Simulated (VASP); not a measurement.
Set up this calculation in VASP 6.6.1, as the native input.

- Task: single point
- Functional: PBE
- Potentials or basis: VASP PAW PBE potentials, release 64 (Rh_pv, Pb_d)
- Cutoff: 520 eV
- k mesh: 3 × 3 × 2
- Occupations: fermi-dirac, width 0.1 eV
- Spin: no spin polarisation
- Dipole correction: no
- Further INCAR settings: ALGO = Fast; EDIFF = 1e-06; NBANDS = 90

The structure of Rh5Pb6 (a cell with a defect) lies in POSCAR:

```
Rh5Pb6
1.0
    2.8432030000      4.9245700000      0.0000000000
   -2.8432030000      4.9245700000      0.0000000000
    0.0000000000      0.0000000000      8.8691100000
Rh Pb
5 6
Direct
    0.4906452298      0.5036618874      0.0005121145
    0.5139843010     -0.0188858458      0.0003663276
   -0.0041772308      0.4649616242      0.0004006039
    0.0419665594      0.5508064136      0.5004329634
    0.5296540597      0.0158912366      0.5005129038
    0.3412203782      0.3285237822      0.2489706408
    0.6676978173      0.6517682477      0.2662698963
   -0.0023367368     -0.0205123648      0.0002766907
    0.3412398909      0.3288309985      0.7520930511
    0.6677326424      0.6516560555      0.7347926680
    0.0110452212      0.0510603028      0.5001228985
```

One way to write it, as run:

INCAR

```
ALGO = Fast
EDIFF = 1E-6
ENCUT = 520
GGA = PE
ISIF = 2
ISMEAR = -1
LASPH = T
LCHARG = T
LELF = T
LREAL = F
LVHAR = T
LWAVE = F
NBANDS = 90
NELM = 100
PREC = Accurate
SIGMA = 0.1
```

KPOINTS

```
k-points
0
Gamma
  3 3 2
```

Potentials or basis: VASP PAW PBE potentials, release 64 (Rh_pv, Pb_d).

The run is started by

```bash
$ cat potpaw_PBE.64/Rh_pv/POTCAR potpaw_PBE.64/Pb_d/POTCAR > POTCAR
$ mpirun -np 1 vasp_std > vasp.out
```

It gave:

| Quantity | Value |
| --- | --- |
| Pressure | 1.9 GPa |
| Largest force | 0.492 eV/Å |
| Band gap on the k mesh | none (metal or under the smearing width) |

Caveat: the k mesh is coarse (spacing up to 0.43 Å⁻¹), so the values aren't converged.

It took 6.7 min on 1 thread of Intel(R) Xeon(R) Platinum 8259CL CPU @ 2.50GHz (Skylake/Cascade Lake), on a shared host, peak memory 0.43 GiB.
